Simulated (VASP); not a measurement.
# TiNCl (Pmmn) in VASP: dielectric tensor with PBEsol

Aim: the dielectric tensor of TiNCl with PBEsol.

All numbers are computed with VASP 6.6.1; they aren't measurements. Logs are shortened: lines on timing, memory, paths and dates and some standing lists are left out, and cuts for length are marked.

### 1 The cell of the first run

The structure is orthorhombic, space group Pmmn (No. 59). Conventional cell: a = 3.258 Å, b = 3.937 Å, c = 7.803 Å, α = 90.00°, β = 90.00°, γ = 90.00°. Within 2.7 Å of Ti (site symmetry mm2) lie 4 N at 2.01 Å and 2 Cl at 2.42 Å. Within 2.7 Å of N (site symmetry mm2) lie 4 Ti at 2.01 Å and 4 N at 2.67 Å. Cl (site symmetry mm2) has 2 Ti at 2.42 Å and 5 N at 2.97 to 3.36 Å and 2 Cl at 3.26 Å within 3.4 Å.

### 2 Dielectric tensor, PBEsol

INCAR

```
SYSTEM = TiNCl
PREC = Accurate ; ENCUT = 520
EDIFF = 1E-8 ; ISMEAR = 0
SIGMA = 0.01 ; LREAL = .FALSE.
LASPH = .TRUE. ; NELM = 120
ALGO = Normal ; ISIF = 2
LWAVE = .FALSE. ; LCHARG = .FALSE.
GGA = PS ; LEPSILON = .TRUE.
GGA_COMPAT = .FALSE.
```

KPOINTS

```
Automatic mesh
0
Gamma
  5 4 3
  0.5 0.5 0.5
```

POSCAR

```
TiNCl
1.0
    3.2580000000      0.0000000000      0.0000000000
    0.0000000000      3.9370000000      0.0000000000
    0.0000000000      0.0000000000      7.8030000000
Ti N Cl
2 2 2
Direct
    0.0000000000      0.5000000000      0.1000000000
    0.5000000000      0.0000000000      0.9000000000
    0.5000000000      0.5000000000      0.9500000000
    0.0000000000      0.0000000000      0.0500000000
    0.5000000000      0.5000000000      0.3300000000
    0.0000000000      0.0000000000      0.6700000000
```

Potentials or basis: VASP PAW PBE potentials, release 64 (Ti_sv, N, Cl).

Command:

```sh
cat potpaw_PBE.64/Ti_sv/POTCAR potpaw_PBE.64/N/POTCAR potpaw_PBE.64/Cl/POTCAR > POTCAR
mpirun -np 1 vasp_std > vasp.out
```

OUTCAR:

```text
SYSTEM = TiNCl
   PREC = Accurate
   ENCUT = 520
   EDIFF = 1E-8
   ISMEAR = 0
   LREAL = .FALSE.
   LASPH = .TRUE.
   NELM = 120
   ISIF = 2
   GGA = PS
   LEPSILON = .TRUE.

 ion  position               nearest neighbor table
   1  0.000  0.500  0.100-   3 2.01   3 2.01   4 2.01   4 2.01   5 2.42   5 2.42
   2  0.500  0.000  0.900-   4 2.01   4 2.01   3 2.01   3 2.01   6 2.42   6 2.42
   3  0.500  0.500  0.950-   1 2.01   1 2.01   2 2.01   2 2.01
   4  0.000  0.000  0.050-   2 2.01   2 2.01   1 2.01   1 2.01
   5  0.500  0.500  0.330-   1 2.42   1 2.42
   6  0.000  0.000  0.670-   2 2.42   2 2.42

  LATTYP: Found a simple orthorhombic cell.
 ALAT       =     3.2580000000
 B/A-ratio  =     1.2084100675
 C/A-ratio  =     2.3950276243

  Lattice vectors:

 A1 = (   3.2580000000,   0.0000000000,   0.0000000000)
 A2 = (   0.0000000000,   3.9370000000,   0.0000000000)
 A3 = (   0.0000000000,   0.0000000000,   7.8030000000)

Analysis of symmetry for initial positions (statically):
=====================================================================
 Subroutine PRICEL returns:
 Original cell was already a primitive cell.

 Routine SETGRP: Setting up the symmetry group for a
 simple orthorhombic supercell.

 Subroutine GETGRP returns: Found  8 space group operations
 (whereof  4 operations were pure point group operations)
 out of a pool of  8 trial point group operations.

The static configuration has the point symmetry C_2v.
 The point group associated with its full space group is D_2h.

Analysis of symmetry for dynamics (positions and initial velocities):
=====================================================================
 Subroutine PRICEL returns:
 Original cell was already a primitive cell.

 Routine SETGRP: Setting up the symmetry group for a
 simple orthorhombic supercell.

 Subroutine GETGRP returns: Found  8 space group operations
 (whereof  4 operations were pure point group operations)
 out of a pool of  8 trial point group operations.

The dynamic configuration has the point symmetry C_2v.
 The point group associated with its full space group is D_2h.

 Subroutine INISYM returns: Found  8 space group operations
 (whereof  4 operations are pure point group operations),
 and found     1 'primitive' translations

----------------------------------------------------------------------------------------

                                     Primitive cell

  volume of cell :     100.0871

  direct lattice vectors                    reciprocal lattice vectors
     3.258000000  0.000000000  0.000000000     0.306936771  0.000000000  0.000000000
     0.000000000  3.937000000  0.000000000     0.000000000  0.254000508  0.000000000
     0.000000000  0.000000000  7.803000000     0.000000000  0.000000000  0.128155837

  length of vectors
     3.258000000  3.937000000  7.803000000     0.306936771  0.254000508  0.128155837

  position of ions in fractional coordinates (direct lattice)
     0.000000000  0.500000000  0.100000000
     0.500000000  0.000000000  0.900000000
     0.500000000  0.500000000  0.950000000
     0.000000000  0.000000000  0.050000000
     0.500000000  0.500000000  0.330000000
     0.000000000  0.000000000  0.670000000

  ion indices of the primitive-cell ions
   primitive index   ion index
                 1           1
                 2           2
                 3           3
                 4           4
                 5           5
                 6           6

----------------------------------------------------------------------------------------

 KPOINTS: Automatic mesh

Automatic generation of k-mesh.
 Grid dimensions read from file:
 generate k-points for:    5    4    3

 Generating k-lattice:

  Cartesian coordinates                     Fractional coordinates (reciprocal lattice)
     0.061387354  0.000000000  0.000000000     0.200000000  0.000000000  0.000000000
     0.000000000  0.063500127  0.000000000     0.000000000  0.250000000  0.000000000
[... 87 lines left out ...]

 E-fermi :   3.1875     XC(G=0):  -9.9146

 val. band max:        3.1019190968   @ k =   0.1000   0.1250   0.1667
 cond. band min:       4.8601815885   @ k =   0.1000   0.1250   0.5000
 fundamental gap:      1.7582624917
 Fermi energy:         3.1874539869

 k-point     1 :       0.1000    0.1250    0.1667
  band No.  band energies     occupation
      1     -53.2963      2.00000
      2     -53.2349      2.00000
      3     -29.7694      2.00000
      4     -29.7395      2.00000
      5     -29.6430      2.00000
      6     -29.5758      2.00000
[... 361 lines left out ...]
     27       5.8354      0.00000
     28       5.8354      0.00000

  FORCE on cell =-STRESS in cart. coord.  units (eV):
  Direction    XX          YY          ZZ          XY          YZ          ZX
  --------------------------------------------------------------------------------------
  -------------------------------------------------------------------------------------
  Total       -1.4874192     -1.3457652     -0.0554657      0.0000000      0.0000000      0.0000000
  in kB      -23.8103549    -21.5427810     -0.8878863      0.0000000      0.0000000      0.0000000
  external PRESSURE =     -15.4136741 kB  Pullay stress =       0.0000000 kB

 VOLUME and BASIS-vectors are now :
 -----------------------------------------------------------------------------
  energy-cutoff  :      520.00
  volume of cell :      100.09
      direct lattice vectors                 reciprocal lattice vectors
     3.258000000  0.000000000  0.000000000     0.306936771  0.000000000  0.000000000
     0.000000000  3.937000000  0.000000000     0.000000000  0.254000508  0.000000000
     0.000000000  0.000000000  7.803000000     0.000000000  0.000000000  0.128155837

 POSITION                                       TOTAL-FORCE (eV/Angst)
 -----------------------------------------------------------------------------------
      0.00000      1.96850      0.78030         0.000000      0.000000     -0.593060
      1.62900      0.00000      7.02270         0.000000      0.000000      0.593060
      1.62900      1.96850      7.41285         0.000000      0.000000      0.227490
      0.00000      0.00000      0.39015         0.000000      0.000000     -0.227490
      1.62900      1.96850      2.57499         0.000000      0.000000      0.131892
      0.00000      0.00000      5.22801         0.000000      0.000000     -0.131892
 -----------------------------------------------------------------------------------
    total drift:                                0.000000      0.000000      0.000000

  FREE ENERGIE OF THE ION-ELECTRON SYSTEM (eV)
  ---------------------------------------------------
  free  energy   TOTEN  =       -47.6243718408 eV

  energy  without entropy=      -47.6243718408  energy(sigma->0) =      -47.62437184

 HEAD OF MICROSCOPIC STATIC DIELECTRIC TENSOR (INDEPENDENT PARTICLE, excluding Hartree and local field effects)
 ------------------------------------------------------
           9.260171     0.000000     0.000000
           0.000000    12.476097     0.000000
           0.000000     0.000000     6.137361
 ------------------------------------------------------

 Free energy of the ion-electron system (eV)
  ---------------------------------------------------
  ---------------------------------------------------
  free energy    TOTEN  =        -2.29689428 eV

  energy without entropy =       -2.29689428

------------------------ aborting loop because EDIFF is reached ----------------------------------------

--------------------------------------- Ionic step        2  -------------------------------------------

------------------------ aborting loop because EDIFF is reached ----------------------------------------

--------------------------------------- Ionic step        3  -------------------------------------------

 Free energy of the ion-electron system (eV)
  ---------------------------------------------------
  ---------------------------------------------------
  free energy    TOTEN  =        -0.94235649 eV

  energy without entropy =       -0.94235649

------------------------ aborting loop because EDIFF is reached ----------------------------------------

 PIEZOELECTRIC TENSOR FIELD DIRECTION 3  (e Angst)
 -----------------------------------------------------------------------------
    -0.00861  0.00000  0.00000           (  0.00004  0.00000  0.00000)
     0.00000 -0.00192  0.00000           (  0.00000  0.00001  0.00000)
     0.00000  0.00000  0.00009           (  0.00000  0.00000  0.00005)

 PIEZOELECTRIC TENSOR FIELD DIRECTION 3  (C/m^2)
 -----------------------------------------------------------------------------
    -0.00138  0.00000  0.00000
     0.00000 -0.00031  0.00000
     0.00000  0.00000  0.00001

 MACROSCOPIC STATIC DIELECTRIC TENSOR (including local field effects in DFT)
 ------------------------------------------------------
           8.909942     0.000000     0.000000
           0.000000    12.152394     0.000000
           0.000000     0.000000     4.152780
 ------------------------------------------------------

 PIEZOELECTRIC TENSOR (including local field effects)  for field in x, y, z        (e  Angst)
          XX          YY          ZZ          XY          YZ          ZX
  --------------------------------------------------------------------------------
  x     0.00000     0.00000     0.00000     0.00000     0.00000     0.00000
  y     0.00000     0.00000     0.00000     0.00000     0.00000     0.00000
  z    -0.00000    -0.00000     0.00000     0.00000     0.00000     0.00000

 PIEZOELECTRIC TENSOR (including local field effects)  for field in x, y, z        (C/m^2)
          XX          YY          ZZ          XY          YZ          ZX
  --------------------------------------------------------------------------------
  x     0.00000     0.00000     0.00000     0.00000     0.00000     0.00000
  y     0.00000     0.00000     0.00000     0.00000     0.00000     0.00000
  z    -0.00000    -0.00000     0.00000     0.00000     0.00000     0.00000

 BORN EFFECTIVE CHARGES (including local field effects) (in |e|, cummulative output)
 ---------------------------------------------------------------------------------
 ion    1
    1     6.80411     0.00000     0.00000
    2     0.00000     6.81613     0.00000
    3     0.00000     0.00000     1.87719
 ion    2
    1     6.80411     0.00000     0.00000
    2     0.00000     6.81613     0.00000
    3     0.00000     0.00000     1.87719
 ion    3
    1    -4.88054     0.00000     0.00000
    2     0.00000    -6.45288     0.00000
    3     0.00000     0.00000    -1.00294
 ion    4
    1    -4.88054     0.00000     0.00000
    2     0.00000    -6.45288     0.00000
    3     0.00000     0.00000    -1.00294
 ion    5
    1    -1.92357     0.00000     0.00000
    2     0.00000    -0.36325     0.00000
    3     0.00000     0.00000    -0.87425
 ion    6
    1    -1.92357     0.00000     0.00000
    2     0.00000    -0.36325     0.00000
    3     0.00000     0.00000    -0.87425
```

Run time: 8 min. Hardware: 1 thread of Intel Xeon Platinum 8488C (Sapphire Rapids), shared host; peak memory 0.27 GiB.

Results:

```
Band gap on the k mesh                  : 1.76 eV
Electronic dielectric tensor (diagonal) : 8.91, 12.15, 4.15
Born charges (mean of the diagonal)     : Ti +5.17; N -4.11; Cl -1.05 e
```

Levels at points of the mesh, in eV from the valence-band top:
```csv
k point,band 22,band 23,band 24,band 25,band 26,band 27
"(0.10, 0.12, 0.17)",-1.01,-0.76,0.00,1.76,2.59,2.67
```

Electronic dielectric tensor:
```
 8.91  0.00  0.00
 0.00 12.15  0.00
 0.00  0.00  4.15
```

Born effective charge tensors (e):
atom 1, Ti
```
6.80 0.00 0.00
0.00 6.82 0.00
0.00 0.00 1.88
```
atom 2, Ti
```
6.80 0.00 0.00
0.00 6.82 0.00
0.00 0.00 1.88
```
atom 3, N
```
-4.88  0.00  0.00
 0.00 -6.45  0.00
 0.00  0.00 -1.00
```
atom 4, N
```
-4.88  0.00  0.00
 0.00 -6.45  0.00
 0.00  0.00 -1.00
```
atom 5, Cl
```
-1.92  0.00  0.00
 0.00 -0.36  0.00
 0.00  0.00 -0.87
```
atom 6, Cl
```
-1.92  0.00  0.00
 0.00 -0.36  0.00
 0.00  0.00 -0.87
```

Caveat: the PAW data sets were made with another functional, which shifts forces and pressure a little; a shifted mesh leaves out Γ, where band edges can lie.
